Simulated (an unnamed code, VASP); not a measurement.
# Cu2O (Cuprite) in two plane-wave programs, part 2 of 2

One calculation is typed for both programs; each brings its own data sets and cutoff. How far apart do they land?  The cell comes out of the VASP series on this material, whose earlier steps may have relaxed, scaled or displaced it; both programs get it as it stands.

VASP 6.6.1 and the unnamed code.

So far: Starting point; VASP: band structure, r2SCAN; the unnamed code: band structure, r2SCAN.

## 4. Comparison

Known differences besides the PAW data sets themselves: VASP keeps PBE cores, the unnamed code makes them for the functional; the data sets hold 88 valence electrons in the unnamed code (default PAW (the set named soft_2) files) and 56 in VASP; the cutoff is 500 eV in the unnamed code and 520 eV in VASP. Total energies have different zeros and are not compared.

The two programs side by side:

| quantity | unnamed code | VASP | difference |
| --- | --- | --- | --- |
| pressure (GPa) | -1.21 | 0.01 | -1.22 |
| gap over the path points (eV) | 0.771 | 0.765 | +0.006 |

Levels at points of the path, from each program's valence-band top (eV; 4 filled, then empty):

```csv
k (reciprocal lattice),unnamed code,VASP
0.000 0.000 0.000,-1.64 0.00 0.00 0.00 0.77 1.48 1.48,-1.65 0.00 0.00 0.00 0.77 1.51 1.51
0.000 0.100 0.000,-1.65 -0.40 -0.02 -0.02 0.86 1.64 1.91,-1.66 -0.39 -0.02 -0.02 0.85 1.67 1.93
0.000 0.200 0.000,-1.68 -1.06 -0.10 -0.10 1.12 2.09 2.58,-1.68 -1.05 -0.10 -0.10 1.12 2.11 2.60
0.000 0.300 0.000,-1.55 -1.55 -0.20 -0.20 1.52 2.74 2.97,-1.55 -1.55 -0.20 -0.20 1.52 2.77 2.99
0.000 0.433 0.000,-1.33 -1.33 -0.35 -0.35 2.18 2.80 3.86,-1.32 -1.32 -0.35 -0.35 2.19 2.81 3.89
0.000 0.500 0.000,-1.29 -1.29 -0.37 -0.37 2.51 2.51 4.51,-1.28 -1.28 -0.38 -0.38 2.53 2.53 4.54
0.100 0.500 0.000,-1.30 -1.30 -0.41 -0.41 2.54 2.54 4.43,-1.29 -1.29 -0.41 -0.41 2.55 2.55 4.46
0.200 0.500 0.000,-1.33 -1.33 -0.48 -0.48 2.54 2.54 4.27,-1.32 -1.32 -0.49 -0.49 2.56 2.56 4.29
0.333 0.500 0.000,-1.33 -1.33 -0.59 -0.59 2.38 2.38 4.15,-1.33 -1.33 -0.59 -0.59 2.39 2.39 4.17
0.433 0.500 0.000,-1.31 -1.31 -0.64 -0.64 2.23 2.23 4.14,-1.30 -1.30 -0.65 -0.65 2.24 2.24 4.16
```

Among the levels compared (up to four filled and three empty ones at each point), filled levels agree within 21 meV and empty ones within 31 meV. The unnamed code's pressure holds a Pulay correction of 0.13 GPa; VASP's holds none.

## 5. Further runs

The difference is large enough to ask for its cause, so further runs change the set-up of one program at a time, as the table lists.

| run | difference in pressure (GPa) |
| --- | --- |
| as above | -1.2 |
| cores kept as stored, as VASP does | -1.2 |
| unnamed code's larger PAW set (cutoff 1050 eV) | -1.1 |
| norm-conserving potentials (cutoff 1450 eV) | -1.00 |

Wall times of the further runs, in the table's order: the unnamed code 2.8 s, the unnamed code 8.6 s and the unnamed code 12 s, on 4 threads of Arm Neoverse V2, shared host.

## 6. VASP: single point, r2SCAN

With cell and atoms fixed, the geometry can't cause a difference; cores, projectors, grids and the points listed under the comparison can.

File INCAR:

```
SYSTEM = Cu2O
PREC = Accurate
ENCUT = 520
EDIFF = 1E-06
NELM = 100
ISMEAR = 0
SIGMA = 0.05
LREAL = .FALSE.
ALGO = Normal
METAGGA = R2SCAN
LASPH = .TRUE.
NBANDS = 76
LORBIT = 11
LWAVE = .FALSE.
LCHARG = .FALSE.
KPAR = 4
LOPTICS = .TRUE.
NEDOS = 1500
CSHIFT = 0.1
```

File POSCAR:

```
Cu2O
1.0
    4.2600000000      0.0000000000      0.0000000000
    0.0000000000      4.2600000000      0.0000000000
    0.0000000000      0.0000000000      4.2600000000
Cu O
4 2
Direct
    0.2500000000      0.2500000000      0.2500000000
    0.2500000000      0.7500000000      0.7500000000
    0.7500000000      0.7500000000      0.2500000000
    0.7500000000      0.2500000000      0.7500000000
    0.0000000000      0.0000000000      0.0000000000
    0.5000000000      0.5000000000      0.5000000000
```

File KPOINTS:

```
Automatic mesh
0
Gamma
8 8 8
0 0 0
```

PAW data sets: Cu and O (PBE family, release 64).

Run with:

```console
$ mpirun -np 4 vasp_std
```

Numbers of over 12 decimals in the logs are rounded to 6 here.

The program printed:

```text
[banner, memory and clock lines left out]
running    4 mpi-ranks, on    1 nodes
[...]
[... a notice as in an earlier step ...]

 LDA part: xc-table for (None), standard interpolation
 POSCAR, INCAR and KPOINTS ok, starting setup
[...]
entering main loop
       N       E                     dE             d eps       ncg     rms          rms(c)
DAV:   1     0.535693797607E+03    0.53569E+03   -0.18721E+04  6744   0.118E+03
DAV:   2     0.459486662453E+02   -0.48975E+03   -0.41784E+03  5320   0.293E+02
DAV:   3    -0.694394932442E+02   -0.11539E+03   -0.10230E+03  5680   0.123E+02
DAV:   4    -0.757135717328E+02   -0.62741E+01   -0.61941E+01  6212   0.351E+01
[...]
DAV:  14    -0.582092567275E+02    0.63645E-05   -0.32181E-05  7580   0.329E-02    0.293E-03
DAV:  15    -0.582092555480E+02    0.11795E-05   -0.13922E-06  5652   0.596E-03    0.160E-03
DAV:  16    -0.582092553905E+02    0.15750E-06   -0.11464E-07  3060   0.463E-03
   1 F= -.58209255E+02 E0= -.58209255E+02  d E =-.276886E-13
 optical routines
 imaginary and real dielectric function
 direction            1
 direction            2
 direction            3
```

OUTCAR, selected parts (step 6):

```text
  Total       -0.0361818     -0.0361818     -0.0361818     -0.0000000      0.0000000     -0.0000000
  in kB       -0.7498461     -0.7498461     -0.7498461     -0.0000000      0.0000000     -0.0000000
  external PRESSURE =      -0.7498461 kB  Pullay stress =       0.0000000 kB

 POSITION                                       TOTAL-FORCE (eV/Angst)
 -----------------------------------------------------------------------------------
      1.06500      1.06500      1.06500         0.000000      0.000000     -0.000000
      1.06500      3.19500      3.19500        -0.000000      0.000000      0.000000
      3.19500      3.19500      1.06500         0.000000     -0.000000      0.000000
      3.19500      1.06500      3.19500        -0.000000      0.000000      0.000000
      0.00000      0.00000      0.00000         0.000000     -0.000000      0.000000
      2.13000      2.13000      2.13000         0.000000     -0.000000      0.000000
 -----------------------------------------------------------------------------------
    total drift:                               -0.000000      0.000000      0.000000

  FREE ENERGIE OF THE ION-ELECTRON SYSTEM (eV)
  ---------------------------------------------------
  free  energy   TOTEN  =       -58.2092553905 eV

  energy  without entropy=      -58.2092553905  energy(sigma->0) =      -58.20925539

[... 1 part as in an earlier step ...]

[... 2 further parts left out ...]
[key lines of the parts left out:]
E-fermi :   4.8306
```

The gap is read on the k-mesh alone, so it is an upper bound where the band edges lie off the mesh. With so small a gap the low-energy part of the spectrum hangs on the few k-points near the gap and is not converged.

## 7. The unnamed code: single point, r2SCAN

The same cell, functional, mesh and smearing now go to the unnamed code, which takes its cutoff from its data sets.

The cell comes out of the VASP series on this material, whose earlier steps may have relaxed, scaled or displaced it; both programs get it as it stands.

File input.yaml:

```yaml
crystal:
  lattice:
    - [4.26, 0.0, 0.0]
    - [0.0, 4.26, 0.0]
    - [0.0, 0.0, 4.26]
  atoms:
    - { symbol: Cu, position: [0.25, 0.25, 0.25] }
    - { symbol: Cu, position: [0.25, 0.75, 0.75] }
    - { symbol: Cu, position: [0.75, 0.75, 0.25] }
    - { symbol: Cu, position: [0.75, 0.25, 0.75] }
    - { symbol: O, position: [0.0, 0.0, 0.0] }
    - { symbol: O, position: [0.5, 0.5, 0.5] }
hamiltonian:
  xc: r2scan
  pseudopotentials: { kind: paw }
kpoints:
  mp_grid: { grid: [8, 8, 8] }
scf:
  occupations: { method: gaussian, width: 0.05 }
  n_extra_bands: 5
output:
  forces: true
  stress: true
  eigenvalues: true
```

Run with:

```console
$ dft run input.yaml --threads 4 --pin off --max-ram 9216MiB --backend cpu --events-out ev --progress --plain --runs-dir out
```

The program printed:

```text
[...]
Crystal: 6 atoms, lattice volume = 77.309 Å³
Basis set: ecut = 500 eV, 1935 PW (Γ), exchange–correlation on 128×128×128 points (64 copies of the dense FFT grid, shifted against one another)
Bands: 49, of which v1, the nominal top of the filled ones, is band 44 counted from 1 (43 counted from 0)
Symmetry: 48 space group operations
[...]
k-points: 35 of 512
[...]
k-point 0: bands = [... 40 lower, 9.1598, 10.8021, 10.8021, 10.8021, 11.5730, 12.2843, 12.2843, 19.2334, ... 1 higher]
  k-point 1: bands = [... 40 lower, 9.1434, 10.2410, 10.7643, 10.7643, 11.7107, 12.5335, 12.8835, 18.8893, ... 1 higher]
  k-point 2: bands = [... 40 lower, 9.1590, 9.4411, 10.6572, 10.6572, 12.1045, 13.1967, 13.6316, 18.1405, ... 1 higher]
  k-point 34: bands = [... 40 lower, 9.8876, 10.2050, 10.2050, 10.2050, 13.5164, 13.5164, 13.5164, 16.0457, ... 1 higher]
[key lines of the parts left out:]
SCF converged after 9 iterations
Free energy (F): -27659.838755 eV
Fermi energy:    11.189306 eV
P = ⅓ Tr σ = -1.2505 GPa (-12.505 kbar)
```

The job ended after 4.2 s (4 threads of Arm Neoverse V2, shared host; peak memory 0.59 GiB; 16 s of CPU time).

The run ends at a pressure of -1.25 GPa.

## 8. Differences

Both answers:

```
              quantity  unnamed  VASP  difference
        pressure (GPa)   -1.25  -0.07       -1.18
gap on the k mesh (eV)   0.771  0.765      +0.006
```

The unnamed code's pressure holds a Pulay correction of 0.13 GPa; VASP's holds none.

## 9. Further runs

The difference is large enough to ask for its cause, so further runs change the set-up of one program at a time, as the table lists.

```
                                        run  difference in pressure (GPa)
                                   as above                          -1.2
         cores kept as stored, as VASP does                          -1.2
  unnamed's larger PAW set (cutoff 1050 eV)                          -1.1
norm-conserving potentials (cutoff 1450 eV)                         -0.95
```

Wall times of the further runs, in the table's order: the unnamed code 4.1 s, the unnamed code 14 s and the unnamed code 21 s, on 4 threads of Arm Neoverse V2, shared host.

## 10. Summary of results

```json
{
 "difference in pressure (band structure, r2SCAN)": "-1.2 GPa",
 "difference in pressure (single point, r2SCAN)": "-1.2 GPa"
}
```

In words: The difference in pressure is -1.2 GPa (band structure, r2SCAN), beyond the 1 GPa picked in this series as the mark of a large difference. For band structure, r2SCAN: no further run halves the difference in pressure; only the unnamed code's side was varied, and the unnamed code's runs with other potentials lie closer to each other than to VASP, which for this quantity points to VASP's side; this was not tested here. For single point, r2SCAN: no further run halves the difference in pressure; only the unnamed code's side was varied, and the unnamed code's runs with other potentials lie closer to each other than to VASP, which for this quantity points to VASP's side; this was not tested here. How closely two codes agree says nothing of how well the functional describes the real material.

[Lines on the potential files, build, host, timing and source positions are cut from VASP's logs without a mark.]

[Logs are printed without paths, hosts, clocks, repeated set-up lines and the standing remarks that a program may print on its own settings, such as how far it seeks lower states.]

[Hosts, paths, dates, database ids (printed as entryN), source tags and the programs' standing remarks are cut or masked in the printed files.]
